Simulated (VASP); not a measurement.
# BiPt (P6_3/mmc) in VASP: notebook

The runs below take BiPt through single point, with PBEsol.

All numbers are computed with VASP 6.6.1; they aren't measurements. Logs are shortened: lines on timing, memory, paths and dates and some standing lists are left out, and cuts for length are marked.

## 1. The cell of the first run

It takes space group P6_3/mmc (No. 194, hexagonal). The conventional cell has a = 4.459 Å, b = 4.459 Å, c = 5.566 Å, α = 90.00°, β = 90.00°, γ = 120.00°. Within 3.9 Å of Bi (site symmetry -6m2) lie 6 Pt at 2.93 Å and 6 Bi at 3.79 Å. Pt (site symmetry -3m) has 2 Pt at 2.78 Å and 6 Bi at 2.93 Å within 3.7 Å.

## 2. Single point, PBEsol (23.96 Å³/atom)

INCAR

```
ALGO     = Fast           # electronic algorithm
EDIFF    = 1E-7           # SCF threshold, eV
ENCUT    = 520            # plane-wave cutoff, eV
GGA      = PS             # functional
ISIF     = 2              # what is computed and relaxed
ISMEAR   = 0              # smearing method
LASPH    = True           # aspherical terms in the spheres
LCHARG   = False          # write CHGCAR
LREAL    = False          # projectors in reciprocal space
LWAVE    = False          # write WAVECAR
NBANDS   = 33             # bands
NELM     = 60             # most SCF steps
PREC     = Accurate       # precision mode
SIGMA    = 0.1            # smearing width, eV
```

KPOINTS

```
k-points
0
Gamma
  12 12 8
```

POSCAR

```
BiPt
1.0
    4.4591327096      0.0000000000      0.0000000000
   -2.2295663548      3.8617222054      0.0000000000
    0.0000000000      0.0000000000      5.5659667187
Bi Pt
2 2
Direct
    0.3333333333      0.6666666667      0.2500000000
    0.6666666667      0.3333333333      0.7500000000
    0.0000000000      0.0000000000      0.0000000000
    0.0000000000      0.0000000000      0.5000000000
```

Potentials or basis: VASP PAW PBE potentials, release 64 (Bi_d, Pt).

Launch:

```sh
> cat potpaw_PBE.64/Bi_d/POTCAR potpaw_PBE.64/Pt/POTCAR > POTCAR
> mpirun -np 1 vasp_std > vasp.out
```

OUTCAR:

```text
EDIFF = 1E-7
   ENCUT = 520
   GGA = PS
   ISIF = 2
   ISMEAR = 0
   LASPH = True
   LREAL = False
   NELM = 60
   PREC = Accurate

 ion  position               nearest neighbor table
   1  0.333  0.667  0.250-   3 2.93   4 2.93   3 2.93   4 2.93   3 2.93   4 2.93   2 3.79   2 3.79
                             2 3.79   2 3.79   2 3.79   2 3.79
   2  0.667  0.333  0.750-   3 2.93   4 2.93   3 2.93   4 2.93   3 2.93   4 2.93   1 3.79   1 3.79
                             1 3.79   1 3.79   1 3.79   1 3.79
   3  0.000  0.000  0.000-   4 2.78   4 2.78   1 2.93   2 2.93   2 2.93   1 2.93   2 2.93   1 2.93

   4  0.000  0.000  0.500-   3 2.78   3 2.78   1 2.93   2 2.93   2 2.93   1 2.93   2 2.93   1 2.93

  LATTYP: Found a hexagonal cell.
 ALAT       =     4.4591327096
 C/A-ratio  =     1.2482173286

  Lattice vectors:

 A1 = (   4.4591327096,   0.0000000000,   0.0000000000)
 A2 = (  -2.2295663548,   3.8617222054,   0.0000000000)
 A3 = (   0.0000000000,   0.0000000000,   5.5659667187)

Analysis of symmetry for initial positions (statically):
=====================================================================
 Subroutine PRICEL returns:
 Original cell was already a primitive cell.

 Routine SETGRP: Setting up the symmetry group for a
 hexagonal supercell.

 Subroutine GETGRP returns: Found 24 space group operations
 (whereof 12 operations were pure point group operations)
 out of a pool of 24 trial point group operations.

The static configuration has the point symmetry D_3d.
 The point group associated with its full space group is D_6h.

Analysis of symmetry for dynamics (positions and initial velocities):
=====================================================================
 Subroutine PRICEL returns:
 Original cell was already a primitive cell.

 Routine SETGRP: Setting up the symmetry group for a
 hexagonal supercell.

 Subroutine GETGRP returns: Found 24 space group operations
 (whereof 12 operations were pure point group operations)
 out of a pool of 24 trial point group operations.

The dynamic configuration has the point symmetry D_3d.
 The point group associated with its full space group is D_6h.

 Subroutine INISYM returns: Found 24 space group operations
 (whereof 12 operations are pure point group operations),
 and found     1 'primitive' translations
[... 95 lines left out ...]
   LSORBIT =      F    spin-orbit coupling
   LASPH  =      T    aspherical Exc in radial PAW
   ENCUT  =  520.0 eV  38.22 Ry    6.18 a.u.   8.29  8.29 10.35*2*pi/ulx,y,z
   NELM   =     60;   NELMIN=  2; NELMDL= -5     # of ELM steps
   EDIFF  = 0.1E-06   stopping-criterion for ELM
   LREAL  =      F    real-space projection
   EDIFFG = 0.1E-05   stopping-criterion for IOM
   NSW    =      0    number of steps for IOM
   IBRION =     -1    ionic relax: 0-MD 1-quasi-New 2-CG
   NFREE  =      0    steps in history (QN), initial steepest desc. (CG)
   ISIF   =      2    stress and relaxation
   ISYM   =      2    0-nonsym 1-usesym 2-fastsym
   POTIM  = 0.5000    time-step for ionic-motion
   TEBEG  =    0.0;   TEEND  =   0.0 temperature during run
   PSTRESS=    0.0 pullay stress
   NELECT =      50.0000    total number of electrons
   NUPDOWN=      -1.0000    fix difference up-down
   EMIN   =  10.00;   EMAX   =-10.00  energy-range for DOS
   EFERMI =   0.00;   METHOD = LEGACY
   ISMEAR =     0;   SIGMA  =   0.10  broadening in eV -4-tet -1-fermi 0-gaus
   EFERMI_NEDOS =   21; number of points for ismear=-14 and -15
   IALGO  =     68    algorithm
   IMIX   =      4    mixing-type and parameters
     AMIX     =   0.40;   BMIX     =  1.00
     AMIX_MAG =   1.60;   BMIX_MAG =  1.00
  volume/ion in A,a.u.               =      23.96       161.70
  Fermi-wavevector in a.u.,A,eV,Ry     =   1.317875  2.490422 23.630517  1.736794
  Thomas-Fermi vector in A             =   2.447885
   LORBIT       =      0    0 simple, 1 ext, 2 COOP (PROOUT), +10 PAW based schemes
   GGA     = PS    functional components
   LHFCALC =     F    Hartree Fock is set to
   AEXX    =    0.0000 exact exchange contribution
   IVDW    =     0    specifies the selected vdW correction
   LEPSILON=     F    determine dielectric tensor
   LRPA    =     F    only Hartree local field effects (RPA)
 non-spin polarized calculation
 RMM-DIIS sequential band-by-band and
 Gauss-broadening in eV      SIGMA  =   0.10
  energy-cutoff  :      520.00
  volume of cell :       95.85
 maximum number of plane-waves:      2602
 NGX is ok and might be reduce to    36
   NGX = 17   NGY = 17   NGZ = 21

 number of electron      50.0000016 magnetization

 Free energy of the ion-electron system (eV)
  ---------------------------------------------------
  ext. energy  EPLUGINS =         0.00000000
  ---------------------------------------------------
  free energy    TOTEN  =       -23.49003676 eV

  energy without entropy =      -23.48032841  energy(sigma->0) =      -23.48518258

 E-fermi :   8.1685     XC(G=0): -11.2146

 val. band max:        8.1554447780   @ k =   0.4167   0.1667   0.1250
 cond. band min:       8.1885687421   @ k =   0.3333   0.2500   0.1250
 fundamental gap:      0.0331239640
 Fermi energy:         8.1684788024

 k-point     1 :       0.0000    0.0000    0.0000
  band No.  band energies     occupation
      1     -14.6772      2.00000
      2     -14.6772      2.00000
      3     -14.6482      2.00000
      4     -14.6358      2.00000
      5     -14.6358      2.00000
      6     -14.6298      2.00000
[... 853 lines left out ...]
     32      14.5899      0.00000
     33      15.4736      0.00000

 [... further k-points ...]

------------------------ aborting loop because EDIFF is reached ----------------------------------------

  FORCE on cell =-STRESS in cart. coord.  units (eV):
  Direction    XX          YY          ZZ          XY          YZ          ZX
  --------------------------------------------------------------------------------------
  -------------------------------------------------------------------------------------
  Total       -3.7231693     -3.7231693     -3.7440434      0.0000000      0.0000000      0.0000000
  in kB      -62.2373855    -62.2373855    -62.5863207      0.0000000      0.0000000      0.0000000
  external PRESSURE =     -62.3536973 kB  Pullay stress =       0.0000000 kB

 VOLUME and BASIS-vectors are now :
 -----------------------------------------------------------------------------
  energy-cutoff  :      520.00
  volume of cell :       95.85
      direct lattice vectors                 reciprocal lattice vectors
     4.459132710  0.000000000  0.000000000     0.224258856  0.129475911  0.000000000
    -2.229566355  3.861722205  0.000000000     0.000000000  0.258951822  0.000000000
     0.000000000  0.000000000  5.565966719     0.000000000  0.000000000  0.179663309

 POSITION                                       TOTAL-FORCE (eV/Angst)
 -----------------------------------------------------------------------------------
     -0.00000      2.57448      1.39149         0.000000     -0.000000      0.000000
      2.22957      1.28724      4.17448         0.000000      0.000000     -0.000000
      0.00000      0.00000      0.00000        -0.000000     -0.000000      0.000000
      0.00000      0.00000      2.78298        -0.000000     -0.000000      0.000000
 -----------------------------------------------------------------------------------
    total drift:                               -0.000000      0.000000      0.000000

  FREE ENERGIE OF THE ION-ELECTRON SYSTEM (eV)
  ---------------------------------------------------
  free  energy   TOTEN  =       -23.4900367573 eV

  energy  without entropy=      -23.4803284107  energy(sigma->0) =      -23.48518258
```

Run time: 2.7 min. Hardware: 1 thread of Intel Xeon 6975P-C (Granite Rapids), shared host; peak memory 0.4 GiB.

What came out:

* Free energy: -23.4900 eV
* Pressure: -6.2 GPa
* Band gap on the k mesh: zero (bands 25 and 26 overlap by 3.67 eV)

Levels at points of the mesh, in eV from the Fermi level:
| k point | band 23 | band 24 | band 25 | band 26 | band 27 | band 28 |
| --- | --- | --- | --- | --- | --- | --- |
| (0.00, 0.00, 0.00) | 0.24 | 0.24 | 1.07 | 1.26 | 2.23 | 2.72 |
| (0.50, 0.00, 0.00) | -2.11 | -1.53 | -1.48 | -1.42 | 2.11 | 4.05 |
| (0.00, 0.00, 0.50) | -1.75 | -1.75 | 2.25 | 2.25 | 2.25 | 2.25 |
| (0.50, 0.00, 0.50) | -2.44 | -2.44 | 0.64 | 0.64 | 1.02 | 1.02 |

Caveat: the cell stands under tension; the PAW data sets were made with another functional, which shifts forces and pressure a little; spin-orbit coupling is left out, which moves the levels of the heavy elements.

## 3. Single point, PBEsol (19.89 Å³/atom)

This run uses another cell than the first one, of 19.89 Å³/atom.

INCAR

```
SYSTEM = BiPt
  PREC = Accurate
  ENCUT = 520
  EDIFF = 1E-6
  ISMEAR = 0
  SIGMA = 0.1
  LREAL = .False.
  LASPH = .True.
  NELM = 80
  ALGO = Fast
  ISIF = 2
  LWAVE = .False.
  LCHARG = .False.
  GGA = PS
  NBANDS = 33
```

KPOINTS

```
regular mesh
0
Gamma
  12 12 8
  0 0 0
```

POSCAR

```
BiPt
1.0
    4.1559678521      0.0000000000      0.0000000000
   -2.0779839261      3.5991737372      0.0000000000
    0.0000000000      0.0000000000      5.3195371783
Bi Pt
2 2
Direct
    0.3333333333      0.6666666667      0.2500000000
    0.6666666667      0.3333333333      0.7500000000
    0.0000000000      0.0000000000      0.0000000000
    0.0000000000      0.0000000000      0.5000000000
```

Potentials or basis: VASP PAW PBE potentials, release 64 (Bi_d, Pt).

Launch:

```sh
> cat potpaw_PBE.64/Bi_d/POTCAR potpaw_PBE.64/Pt/POTCAR > POTCAR
> mpirun -np 1 vasp_std > vasp.out
```

Wall time 90 s (1 thread of Intel Xeon 6975P-C (Granite Rapids), shared host); peak memory 0.34 GiB.

It converged, with:

| Quantity | Value |
| --- | --- |
| Free energy | -22.9502 eV |
| Pressure | 21.6 GPa |
| Band gap on the k mesh | zero (bands 25 and 26 overlap by 4.59 eV) |

Stress tensor (GPa, compression positive):
```
21.61  0.00  0.00
 0.00 21.61  0.00
 0.00  0.00 21.53
```

Levels at points of the mesh, in eV from the Fermi level:
```tsv
k point	band 23	band 24	band 25	band 26	band 27	band 28
(0.00, 0.00, 0.00)	0.23	0.23	1.22	2.14	2.86	3.12
(0.50, 0.00, 0.00)	-2.72	-2.19	-2.00	-1.21	2.49	4.39
(0.00, 0.00, 0.50)	-1.58	-1.58	2.75	2.75	2.75	2.75
(0.50, 0.00, 0.50)	-3.21	-3.21	0.62	0.62	1.57	1.57
```

Caveat: the cell stands under pressure; the PAW data sets were made with another functional, which shifts forces and pressure a little; spin-orbit coupling is left out, which moves the levels of the heavy elements.
